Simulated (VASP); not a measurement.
# MnSO4 (Cmcm) in VASP: notebook, part 2 of 2

VASP 6.6.1. Earlier steps stand in the parts before.

### 3 Relaxation of the atoms, PBEsol+U, collinear spin, antiferromagnetic start

Contents of INCAR:

```
ALGO     = Normal         # electronic algorithm
EDIFF    = 1E-6           # SCF threshold, eV
EDIFFG   = -0.025         # ionic threshold
ENCUT    = 520            # plane-wave cutoff, eV
GGA      = PS             # functional
IBRION   = 2              # ionic algorithm
ISIF     = 2              # what is computed and relaxed
ISMEAR   = 0              # smearing method
ISPIN    = 2              # spin polarisation
LASPH    = True           # aspherical terms in the spheres
LCHARG   = False          # write CHGCAR
LDAU     = True           # DFT+U
LDAUJ    = 0 0 0        
LDAUL    = 2 -1 -1        # shell
LDAUPRINT= 1            
LDAUTYPE = 2            
LDAUU    = 4 0 0          # U, eV
LMAXMIX  = 4              # l up to which the mixer works
LORBIT   = 11             # projections on sites
LREAL    = Auto         
LWAVE    = False          # write WAVECAR
MAGMOM   = 4.2 4.2 4.2 4.2 -4.2 -4.2 -4.2 -4.2 0 0 0 0 0 0 0 0 0 0 0 0 0 0 0 0 0 0 0 0 0 0 0 0 0 0 0 0 0 0 0 0 0 0 0 0 0 0 0 0 # initial moments
NCORE    = 4            
NELM     = 150            # most SCF steps
NSW      = 80             # ionic steps
PREC     = Accurate       # precision mode
SIGMA    = 0.01           # smearing width, eV
```

Contents of KPOINTS:

```
k-points
0
Gamma
  1 1 1
```

Contents of POSCAR:

```
MnSO4
1.0
    0.0000000000      8.1165369100      6.8390389400
    5.2800318500     -0.0000001900      6.8390391600
    5.2800318500      8.1165370900     -0.0000002200
Mn S O
8 8 32
Direct
    0.0000000000      0.0000000000      0.0000000000
    0.0000000000      0.0000000000      0.5000000000
    0.5000000000      0.5000000000      0.0000000000
    0.5000000000      0.5000000000      0.5000000000
    0.2500000000      0.2500000000      0.2500000000
    0.2500000000      0.2500000000      0.7500000000
    0.7500000000      0.7500000000      0.2500000000
    0.7500000000      0.7500000000      0.7500000000
    0.0511390000      0.6988610000      0.3011390000
    0.0511390000      0.6988610000      0.8011390000
    0.5511390000      0.1988610000      0.3011390000
    0.5511390000      0.1988610000      0.8011390000
    0.4488610000      0.8011390000      0.1988610000
    0.4488610000      0.8011390000      0.6988610000
    0.9488610000      0.3011390000      0.1988610000
    0.9488610000      0.3011390000      0.6988610000
    0.0101490000      0.2398510000      0.0286230000
    0.0101490000      0.2398510000      0.5286230000
    0.5101490000      0.7398510000      0.0286230000
    0.5101490000      0.7398510000      0.5286230000
    0.4898510000      0.2601490000      0.4713770000
    0.4898510000      0.2601490000      0.9713770000
    0.9898510000      0.7601490000      0.4713770000
    0.9898510000      0.7601490000      0.9713770000
    0.2213770000      0.5286230000      0.2398510000
    0.2213770000      0.5286230000      0.7398510000
    0.7213770000      0.0286230000      0.2398510000
    0.7213770000      0.0286230000      0.7398510000
    0.2786230000      0.9713770000      0.2601490000
    0.2786230000      0.9713770000      0.7601490000
    0.7786230000      0.4713770000      0.2601490000
    0.7786230000      0.4713770000      0.7601490000
    0.0882010000      0.3417450000      0.1582550000
    0.0882010000      0.3417450000      0.6582550000
    0.5882010000      0.8417450000      0.1582550000
    0.5882010000      0.8417450000      0.6582550000
    0.0917450000      0.8382010000      0.1617990000
    0.0917450000      0.8382010000      0.6617990000
    0.5917450000      0.3382010000      0.1617990000
    0.5917450000      0.3382010000      0.6617990000
    0.4117990000      0.1582550000      0.3417450000
    0.4117990000      0.1582550000      0.8417450000
    0.9117990000      0.6582550000      0.3417450000
    0.9117990000      0.6582550000      0.8417450000
    0.4082550000      0.6617990000      0.3382010000
    0.4082550000      0.6617990000      0.8382010000
    0.9082550000      0.1617990000      0.3382010000
    0.9082550000      0.1617990000      0.8382010000
```

Potentials or basis: VASP PAW PBE potentials, release 64 (Mn_pv, S, O).

Launch:

```console
> cat potpaw_PBE.64/Mn_pv/POTCAR potpaw_PBE.64/S/POTCAR potpaw_PBE.64/O/POTCAR > POTCAR
> mpirun -np 4 vasp_gam > vasp.out
```

OUTCAR:

```text
EDIFF = 1E-6
   EDIFFG = -0.025
   ENCUT = 520
   GGA = PS
   IBRION = 2
   ISIF = 2
   ISMEAR = 0
   ISPIN = 2
   LASPH = True
   LORBIT = 11
   LREAL = Auto
   NELM = 150
   NSW = 80
   PREC = Accurate

 ion  position               nearest neighbor table
   1  0.000  0.000  0.000-  37 2.11  48 2.11  17 2.24  24 2.24  27 2.24  30 2.24
   2  0.000  0.000  0.500-  38 2.11  47 2.11  18 2.24  23 2.24  28 2.24  29 2.24
   3  0.500  0.500  0.000-  39 2.11  46 2.11  19 2.24  22 2.24  25 2.24  32 2.24
   4  0.500  0.500  0.500-  40 2.11  45 2.11  20 2.24  21 2.24  26 2.24  31 2.24
   5  0.250  0.250  0.250-  33 2.11  41 2.11  18 2.24  22 2.24  25 2.24  29 2.24
[... 1525 lines left out ...]
  --------------------------------------------------------------------------------------
  -------------------------------------------------------------------------------------
  Total       -2.6973615     -2.6618885     -2.8930146      0.0000000      0.0000002      0.0000000
  in kB       -7.3725433     -7.2755869     -7.9073106      0.0000000      0.0000004      0.0000000
  external PRESSURE =      -7.5184803 kB  Pullay stress =       0.0000000 kB
[... 63 lines left out ...]
  FREE ENERGIE OF THE ION-ELECTRON SYSTEM (eV)
  ---------------------------------------------------
  free  energy   TOTEN  =      -342.4019430661 eV

  energy  without entropy=     -342.4019430661  energy(sigma->0) =     -342.40194307

 reached required accuracy - stopping structural energy minimisation

 total charge

# of ion       s       p       d       tot
------------------------------------------
    1        0.166   6.148   4.923  11.237
    2        0.166   6.148   4.923  11.237
    3        0.166   6.148   4.923  11.237
    4        0.166   6.148   4.923  11.237
    5        0.166   6.148   4.923  11.237
    6        0.166   6.148   4.923  11.237
[... 40 lines left out ...]
   47        1.575   3.591   0.000   5.166
   48        1.575   3.591   0.000   5.166
--------------------------------------------------
tot         61.352 181.962  39.388 282.702

 magnetization (x)

# of ion       s       p       d       tot
------------------------------------------
    1        0.022   0.020   4.608   4.650
    2        0.022   0.020   4.608   4.650
    3        0.022   0.020   4.608   4.650
    4        0.022   0.020   4.608   4.650
    5       -0.022  -0.020  -4.608  -4.650
    6       -0.022  -0.020  -4.608  -4.650
[... 40 lines left out ...]
   47        0.003   0.004   0.000   0.007
   48        0.003   0.004   0.000   0.007
--------------------------------------------------
tot          0.000   0.000   0.000   0.000
```

OSZICAR:

```text
N       E                     dE             d eps       ncg     rms          rms(c)
DAV:   1     0.565996954032E+04    0.56600E+04   -0.20420E+05   912   0.186E+03
[... 72 lines left out ...]
DAV:   1    -0.342400927559E+03   -0.90745E-04   -0.45631E-01   824   0.168E+00    0.181E-01
DAV:   2    -0.342402070031E+03   -0.11425E-02   -0.15484E-02  1008   0.291E-01    0.127E-01
DAV:   3    -0.342401985396E+03    0.84635E-04   -0.49725E-04   944   0.666E-02    0.884E-02
DAV:   4    -0.342401947346E+03    0.38050E-04   -0.30599E-04   896   0.449E-02    0.541E-02
DAV:   5    -0.342401943810E+03    0.35363E-05   -0.28149E-05   864   0.156E-02    0.225E-02
DAV:   6    -0.342401942969E+03    0.84115E-06   -0.11558E-05   896   0.109E-02    0.559E-03
DAV:   7    -0.342401943066E+03   -0.97280E-07   -0.25113E-06   592   0.411E-03
   8 F= -.34240194E+03 E0= -.34240194E+03  d E =-.110557E-02  mag=     0.0000
```

Wall time 12 min (4 MPI ranks of Intel Xeon Platinum 8259CL at 2.50GHz (Skylake/Cascade Lake), shared host); peak memory 0.38 GiB.

What came out:

```
Free energy                                           : -342.4019 eV
Energy gained by relaxing                             : 0.1 meV/atom
Ionic steps                                           : 8
Pressure after relaxing                               : -0.8 GPa
Largest force after relaxing                          : 0.022 eV/Å
Band gap on the k mesh                                : 4.41 eV
Net moment                                            : 0.00 μB per cell
Site moments                                          : Mn +4.65, -4.65 (each value once); S +0.00; O +0.00, -0.01, +0.01 (each value once) μB
Valence electrons inside the program's atomic spheres : Mn 11.24; S 3.49; O 5.14, 5.17 (each value once)
```

Forces on the atoms (eV/Å):
```
Mn   0.000  0.000  0.000
Mn   0.000  0.000  0.000
Mn   0.000  0.000  0.000
Mn   0.000  0.000  0.000
Mn   0.000  0.000  0.000
Mn   0.000  0.000  0.000
Mn   0.000  0.000  0.000
Mn   0.000  0.000  0.000
S    0.000 -0.009  0.000
S    0.000 -0.009  0.000
S    0.000 -0.009  0.000
S    0.000 -0.009  0.000
S    0.000  0.009  0.000
S    0.000  0.009  0.000
S    0.000  0.009  0.000
S    0.000  0.009  0.000
O    0.017  0.014  0.000
O    0.017  0.014  0.000
O    0.017  0.014  0.000
O    0.017  0.014  0.000
O   -0.017 -0.014  0.000
O   -0.017 -0.014  0.000
O   -0.017 -0.014  0.000
O   -0.017 -0.014  0.000
O    0.017 -0.014  0.000
O    0.017 -0.014  0.000
O    0.017 -0.014  0.000
O    0.017 -0.014  0.000
O   -0.017  0.014  0.000
O   -0.017  0.014  0.000
O   -0.017  0.014  0.000
O   -0.017  0.014  0.000
O    0.000  0.010  0.017
O    0.000  0.010  0.017
O    0.000  0.010  0.017
O    0.000  0.010  0.017
O    0.000 -0.010  0.017
O    0.000 -0.010  0.017
O    0.000 -0.010  0.017
O    0.000 -0.010  0.017
O    0.000 -0.010 -0.017
O    0.000 -0.010 -0.017
O    0.000 -0.010 -0.017
O    0.000 -0.010 -0.017
O    0.000  0.010 -0.017
O    0.000  0.010 -0.017
O    0.000  0.010 -0.017
O    0.000  0.010 -0.017
```

The path:
```csv
step,energy change (eV),largest force (eV/Å),pressure (GPa)
1,0.0000,0.1221,-1.20
2,0.0052,0.2449,-0.33
3,-0.0033,0.0438,-0.87
4,-0.0033,0.1382,-0.78
5,-0.0039,0.0484,-0.82
6,-0.0049,0.0386,-0.81
7,-0.0052,0.0308,-0.79
8,-0.0063,0.0217,-0.75
```

Final structure:
```
CELL_PARAMETERS angstrom
0.00000 8.11654 6.83904
5.28003 0.00000 6.83904
5.28003 8.11654 0.00000
ATOMIC_POSITIONS crystal
Mn 0.00000 0.00000 0.00000
Mn 0.00000 0.00000 0.50000
Mn 0.50000 0.50000 0.00000
Mn 0.50000 0.50000 0.50000
Mn 0.25000 0.25000 0.25000
Mn 0.25000 0.25000 0.75000
Mn 0.75000 0.75000 0.25000
Mn 0.75000 0.75000 0.75000
S 0.05094 0.69906 0.30094
S 0.05094 0.69906 0.80094
S 0.55094 0.19906 0.30094
S 0.55094 0.19906 0.80094
S 0.44906 0.80094 0.19906
S 0.44906 0.80094 0.69906
S 0.94906 0.30094 0.19906
S 0.94906 0.30094 0.69906
O 0.01059 0.23941 0.02897
O 0.01059 0.23941 0.52897
O 0.51059 0.73941 0.02897
O 0.51059 0.73941 0.52897
O 0.48941 0.26059 0.47103
O 0.48941 0.26059 0.97103
O 0.98941 0.76059 0.47103
O 0.98941 0.76059 0.97103
O 0.22103 0.52897 0.23941
O 0.22103 0.52897 0.73941
O 0.72103 0.02897 0.23941
O 0.72103 0.02897 0.73941
O 0.27897 0.97103 0.26059
O 0.27897 0.97103 0.76059
O 0.77897 0.47103 0.26059
O 0.77897 0.47103 0.76059
O 0.08818 0.34125 0.15875
O 0.08818 0.34125 0.65875
O 0.58818 0.84125 0.15875
O 0.58818 0.84125 0.65875
O 0.09125 0.83818 0.16182
O 0.09125 0.83818 0.66182
O 0.59125 0.33818 0.16182
O 0.59125 0.33818 0.66182
O 0.41182 0.15875 0.34125
O 0.41182 0.15875 0.84125
O 0.91182 0.65875 0.34125
O 0.91182 0.65875 0.84125
O 0.40875 0.66182 0.33818
O 0.40875 0.66182 0.83818
O 0.90875 0.16182 0.33818
O 0.90875 0.16182 0.83818
```

Eigenvalues of the final occupation matrices:
```csv
site,spin,trace,eigenvalues
site 1 d,1,4.78,0.94 0.94 0.95 0.97 0.98
site 1 d,2,0.16,0.01 0.01 0.02 0.05 0.07
site 2 d,1,4.78,0.94 0.94 0.95 0.97 0.98
site 2 d,2,0.16,0.01 0.01 0.02 0.05 0.07
site 3 d,1,4.78,0.94 0.94 0.95 0.97 0.98
site 3 d,2,0.16,0.01 0.01 0.02 0.05 0.07
site 4 d,1,4.78,0.94 0.94 0.95 0.97 0.98
site 4 d,2,0.16,0.01 0.01 0.02 0.05 0.07
site 5 d,1,0.16,0.01 0.01 0.02 0.05 0.07
site 5 d,2,4.78,0.94 0.94 0.95 0.97 0.98
site 6 d,1,0.16,0.01 0.01 0.02 0.05 0.07
site 6 d,2,4.78,0.94 0.94 0.95 0.97 0.98
```

Caveat: the k points lie up to 0.85 Å⁻¹ apart; the PAW data sets were made with another functional, which shifts forces and pressure a little. A k mesh can miss the band edges.
